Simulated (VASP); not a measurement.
# GePbO3 (Pm-3m) in VASP: notebook

GePbO3 is run at these levels: PBEsol; tasks: single point.

All numbers are computed with VASP 6.6.1; they aren't measurements. Logs are shortened: lines on timing, memory, paths and dates and some standing lists are left out, and cuts for length are marked.

## Step 1: The cell of the first run

It takes space group Pm-3m (No. 221, cubic). The conventional cell has a = 3.888 Å, b = 3.888 Å, c = 3.888 Å, α = 90.00°, β = 90.00°, γ = 90.00°. Ge (site symmetry m-3m) has 6 O at 1.94 Å within 2.6 Å. Within 3.6 Å of Pb (site symmetry m-3m) lie 12 O at 2.75 Å and 8 Ge at 3.37 Å. O (site symmetry 4/mmm) has 2 Ge at 1.94 Å within 2.6 Å.

## Step 2: Single point, PBEsol

The input, INCAR:

```
PREC = Accurate
ENCUT = 520
EDIFF = 1E-7
ISMEAR = -1
SIGMA = 0.01
LREAL = False
LASPH = True
NELM = 80
ALGO = Normal
ISIF = 2
LWAVE = False
LCHARG = False
GGA = PS
NBANDS = 31
```

The input, KPOINTS:

```
regular mesh
0
Gamma
  5 5 5
```

The input, POSCAR:

```
GePbO3
1.0
    3.8884370000      0.0000000000      0.0000000000
    0.0000000000      3.8884370000      0.0000000000
    0.0000000000      0.0000000000      3.8884370000
Ge Pb O
1 1 3
Direct
    0.5000000000      0.5000000000      0.5000000000
    0.0000000000      0.0000000000      0.0000000000
    0.0000000000      0.5000000000      0.5000000000
    0.5000000000      0.5000000000      0.0000000000
    0.5000000000      0.0000000000      0.5000000000
```

Potentials or basis: VASP PAW PBE potentials, release 64 (Ge_d, Pb_d, O).

Run with:

```bash
cat potpaw_PBE.64/Ge_d/POTCAR potpaw_PBE.64/Pb_d/POTCAR potpaw_PBE.64/O/POTCAR > POTCAR
mpirun -np 1 vasp_std > vasp.out
```

OUTCAR:

```text
PREC = Accurate
   ENCUT = 520
   EDIFF = 1E-7
   ISMEAR = -1
   LREAL = False
   LASPH = True
   NELM = 80
   ISIF = 2
   GGA = PS

 ion  position               nearest neighbor table
   1  0.500  0.500  0.500-   3 1.94   4 1.94   5 1.94   4 1.94   5 1.94   3 1.94   2 3.37   2 3.37
                             2 3.37   2 3.37   2 3.37   2 3.37   2 3.37   2 3.37
   2  0.000  0.000  0.000-   3 2.75   4 2.75   5 2.75   3 2.75   5 2.75   3 2.75   4 2.75   3 2.75
                             4 2.75   5 2.75   5 2.75   4 2.75   1 3.37   1 3.37   1 3.37   1 3.37
   3  0.000  0.500  0.500-   1 1.94   1 1.94   2 2.75   2 2.75   2 2.75   2 2.75
   4  0.500  0.500  0.000-   1 1.94   1 1.94   2 2.75   2 2.75   2 2.75   2 2.75
   5  0.500  0.000  0.500-   1 1.94   1 1.94   2 2.75   2 2.75   2 2.75   2 2.75

  LATTYP: Found a simple cubic cell.
 ALAT       =     3.8884370000

  Lattice vectors:

 A1 = (   3.8884370000,   0.0000000000,   0.0000000000)
 A2 = (   0.0000000000,   3.8884370000,   0.0000000000)
 A3 = (   0.0000000000,   0.0000000000,   3.8884370000)

Analysis of symmetry for initial positions (statically):
=====================================================================
 Subroutine PRICEL returns:
 Original cell was already a primitive cell.

 Routine SETGRP: Setting up the symmetry group for a
 simple cubic supercell.

 Subroutine GETGRP returns: Found 48 space group operations
 (whereof 48 operations were pure point group operations)
 out of a pool of 48 trial point group operations.

The static configuration has the point symmetry O_h .

Analysis of symmetry for dynamics (positions and initial velocities):
=====================================================================
 Subroutine PRICEL returns:
 Original cell was already a primitive cell.

 Routine SETGRP: Setting up the symmetry group for a
 simple cubic supercell.

 Subroutine GETGRP returns: Found 48 space group operations
 (whereof 48 operations were pure point group operations)
 out of a pool of 48 trial point group operations.

The dynamic configuration has the point symmetry O_h .

 Subroutine INISYM returns: Found 48 space group operations
 (whereof 48 operations are pure point group operations),
 and found     1 'primitive' translations

----------------------------------------------------------------------------------------

                                     Primitive cell

  volume of cell :      58.7929
[... 80 lines left out ...]
   EDIFF  = 0.1E-06   stopping-criterion for ELM
   LREAL  =      F    real-space projection
   EDIFFG = 0.1E-05   stopping-criterion for IOM
   NSW    =      0    number of steps for IOM
   IBRION =     -1    ionic relax: 0-MD 1-quasi-New 2-CG
   NFREE  =      0    steps in history (QN), initial steepest desc. (CG)
   ISIF   =      2    stress and relaxation
   ISYM   =      2    0-nonsym 1-usesym 2-fastsym
   POTIM  = 0.5000    time-step for ionic-motion
   TEBEG  =    0.0;   TEEND  =   0.0 temperature during run
   PSTRESS=    0.0 pullay stress
   NELECT =      46.0000    total number of electrons
   NUPDOWN=      -1.0000    fix difference up-down
   EMIN   =  10.00;   EMAX   =-10.00  energy-range for DOS
   EFERMI =   0.00;   METHOD = LEGACY
   ISMEAR =    -1;   SIGMA  =   0.01  broadening in eV -4-tet -1-fermi 0-gaus
   EFERMI_NEDOS =   21; number of points for ismear=-14 and -15
   IALGO  =     38    algorithm
   IMIX   =      4    mixing-type and parameters
     AMIX     =   0.40;   BMIX     =  1.00
     AMIX_MAG =   1.60;   BMIX_MAG =  1.00
  volume/ion in A,a.u.               =      11.76        79.35
  Fermi-wavevector in a.u.,A,eV,Ry     =   1.508525  2.850698 30.962047  2.275646
  Thomas-Fermi vector in A             =   2.618967
   LORBIT       =      0    0 simple, 1 ext, 2 COOP (PROOUT), +10 PAW based schemes
   GGA     = PS    functional components
   LHFCALC =     F    Hartree Fock is set to
   AEXX    =    0.0000 exact exchange contribution
   IVDW    =     0    specifies the selected vdW correction
   LEPSILON=     F    determine dielectric tensor
   LRPA    =     F    only Hartree local field effects (RPA)
 non-spin polarized calculation
  energy-cutoff  :      520.00
  volume of cell :       58.79
 maximum number of plane-waves:      1595
 NGX is ok and might be reduce to    30
   NGX = 15   NGY = 15   NGZ = 15

 number of electron      46.0000028 magnetization

 Free energy of the ion-electron system (eV)
  ---------------------------------------------------
  ext. energy  EPLUGINS =         0.00000000
  ---------------------------------------------------
  free energy    TOTEN  =       -31.55717819 eV

  energy without entropy =      -31.55644370  energy(sigma->0) =      -31.55681095

 E-fermi :   6.0135     XC(G=0): -12.1524

 val. band max:        5.9807281270   @ k =   0.4000   0.2000   0.0000
 cond. band min:       7.3795765506   @ k =   0.2000   0.0000   0.0000
 fundamental gap:      1.3988484236
 Fermi energy:         6.0134833423

 k-point     1 :       0.0000    0.0000    0.0000
  band No.  band energies     occupation
      1     -18.1325      2.00000
      2     -18.1325      2.00000
      3     -17.8979      2.00000
      4     -17.8979      2.00000
      5     -17.8979      2.00000
      6     -13.0752      2.00000
[... 329 lines left out ...]
     30      15.5975      0.00000
     31      22.2386      0.00000

------------------------ aborting loop because EDIFF is reached ----------------------------------------

  FORCE on cell =-STRESS in cart. coord.  units (eV):
  Direction    XX          YY          ZZ          XY          YZ          ZX
  --------------------------------------------------------------------------------------
  -------------------------------------------------------------------------------------
  Total       -2.1419680     -2.1419680     -2.1419680     -0.0000000      0.0000000      0.0000000
  in kB      -58.3711651    -58.3711651    -58.3711651     -0.0000000      0.0000000      0.0000000
  external PRESSURE =     -58.3711651 kB  Pullay stress =       0.0000000 kB

 VOLUME and BASIS-vectors are now :
 -----------------------------------------------------------------------------
  energy-cutoff  :      520.00
  volume of cell :       58.79
      direct lattice vectors                 reciprocal lattice vectors
     3.888437000  0.000000000  0.000000000     0.257172741  0.000000000  0.000000000
     0.000000000  3.888437000  0.000000000     0.000000000  0.257172741  0.000000000
     0.000000000  0.000000000  3.888437000     0.000000000  0.000000000  0.257172741

 POSITION                                       TOTAL-FORCE (eV/Angst)
 -----------------------------------------------------------------------------------
      1.94422      1.94422      1.94422         0.000000      0.000000      0.000000
      0.00000      0.00000      0.00000         0.000000      0.000000      0.000000
      0.00000      1.94422      1.94422         0.000000      0.000000      0.000000
      1.94422      1.94422      0.00000         0.000000      0.000000      0.000000
      1.94422      0.00000      1.94422         0.000000      0.000000      0.000000
 -----------------------------------------------------------------------------------
    total drift:                                0.000000      0.000000     -0.000000

  FREE ENERGIE OF THE ION-ELECTRON SYSTEM (eV)
  ---------------------------------------------------
  free  energy   TOTEN  =       -31.5571781921 eV

  energy  without entropy=      -31.5564437002  energy(sigma->0) =      -31.55681095
```

OSZICAR:

```text
N       E                     dE             d eps       ncg     rms          rms(c)
DAV:   1     0.512504974341E+03    0.51250E+03   -0.22672E+04   802   0.314E+03
DAV:   2     0.402265735113E+02   -0.47228E+03   -0.44205E+03   686   0.732E+02
DAV:   3    -0.320124412907E+02   -0.72239E+02   -0.70571E+02   718   0.205E+02
DAV:   4    -0.355979486962E+02   -0.35855E+01   -0.35742E+01   712   0.506E+01
DAV:   5    -0.357062375733E+02   -0.10829E+00   -0.10826E+00   836   0.877E+00    0.119E+01
DAV:   6    -0.316423427223E+02    0.40639E+01   -0.13019E+01   886   0.518E+01    0.409E+00
DAV:   7    -0.316115882145E+02    0.30755E-01   -0.10415E+00   749   0.671E+00    0.234E+00
DAV:   8    -0.315648683413E+02    0.46720E-01   -0.19598E-01   756   0.386E+00    0.609E-01
DAV:   9    -0.315568598484E+02    0.80085E-02   -0.34049E-02   978   0.203E+00    0.129E-01
DAV:  10    -0.315571484517E+02   -0.28860E-03   -0.30933E-03   806   0.478E-01    0.494E-02
DAV:  11    -0.315571791415E+02   -0.30690E-04   -0.11537E-04   827   0.904E-02    0.167E-02
DAV:  12    -0.315571803261E+02   -0.11846E-05   -0.18224E-05   940   0.487E-02    0.107E-02
DAV:  13    -0.315571786751E+02    0.16511E-05   -0.37805E-06   955   0.195E-02    0.373E-03
DAV:  14    -0.315571782022E+02    0.47289E-06   -0.82487E-07   883   0.830E-03    0.362E-04
DAV:  15    -0.315571781921E+02    0.10114E-07   -0.37936E-08   437   0.133E-03
   1 F= -.31557178E+02 E0= -.31556811E+02  d E =-.734492E-03
```

stdout:

```text
POSCAR found type information on POSCAR GePbO
 POSCAR found :  3 types and       5 ions
 scaLAPACK will be used
 -----------------------------------------------------------------------------
|                                                                             |
|                                                                             |
|     You enforced a specific xc type in the INCAR file but a different       |
|     I HOPE YOU KNOW WHAT YOU ARE DOING!                                     |
|                                                                             |
 -----------------------------------------------------------------------------

 LDA part: xc-table for (Slater+PW92), standard interpolation
 POSCAR, INCAR and KPOINTS ok, starting setup
 FFT: planning ... GRIDC
 FFT: planning ... GRID_SOFT
 FFT: planning ... GRID
 WAVECAR not read
 entering main loop
```

Wall time 11 s (1 thread of Intel Xeon 6975P-C (Granite Rapids), shared host); peak memory 0.17 GiB.

What came out:

```
Free energy            : -31.5572 eV
Pressure               : -5.8 GPa
Band gap on the k mesh : zero (bands 23 and 24 overlap by 0.33 eV)
```

Caveat: the PAW data sets were made with another functional, which shifts forces and pressure a little; spin-orbit coupling is left out, which moves the levels of the heavy elements.

## Step 3: Single point, PBEsol

The input, INCAR:

```
SYSTEM = GePbO3
PREC = Accurate ; ENCUT = 520
EDIFF = 1E-6 ; ISMEAR = -1
SIGMA = 0.01 ; LREAL = .False.
LASPH = .True. ; NELM = 60
ALGO = Normal ; ISIF = 2
LWAVE = .False. ; LCHARG = .False.
GGA = PS ; NBANDS = 31
```

The input, KPOINTS:

```
regular mesh
0
Gamma
  5 5 5
  0 0 0
```

POSCAR is that of step 2.

Potentials or basis: VASP PAW PBE potentials, release 64 (Ge_d, Pb_d, O).

Run with:

```bash
cat potpaw_PBE.64/Ge_d/POTCAR potpaw_PBE.64/Pb_d/POTCAR potpaw_PBE.64/O/POTCAR > POTCAR
mpirun -np 1 vasp_std > vasp.out
```

Run time: 9.8 s. Hardware: 1 thread of Intel Xeon 6975P-C (Granite Rapids), shared host; peak memory 0.17 GiB.

Results (log left out):

```yaml
Free_energy: -31.5572 eV
Pressure: -5.8 GPa
Band_gap_on_the_k_mesh: zero (bands 23 and 24 overlap by 0.33 eV)
```

Levels at points of the mesh, in eV from the Fermi level:
```csv
k point,band 20,band 21,band 22,band 23,band 24,band 25,band 26,band 27
"(0.00, 0.00, 0.00)",-1.31,-1.12,-1.12,-1.12,-0.37,8.43,8.43,8.43
```

Caveat: the PAW data sets were made with another functional, which shifts forces and pressure a little; spin-orbit coupling is left out, which moves the levels of the heavy elements.
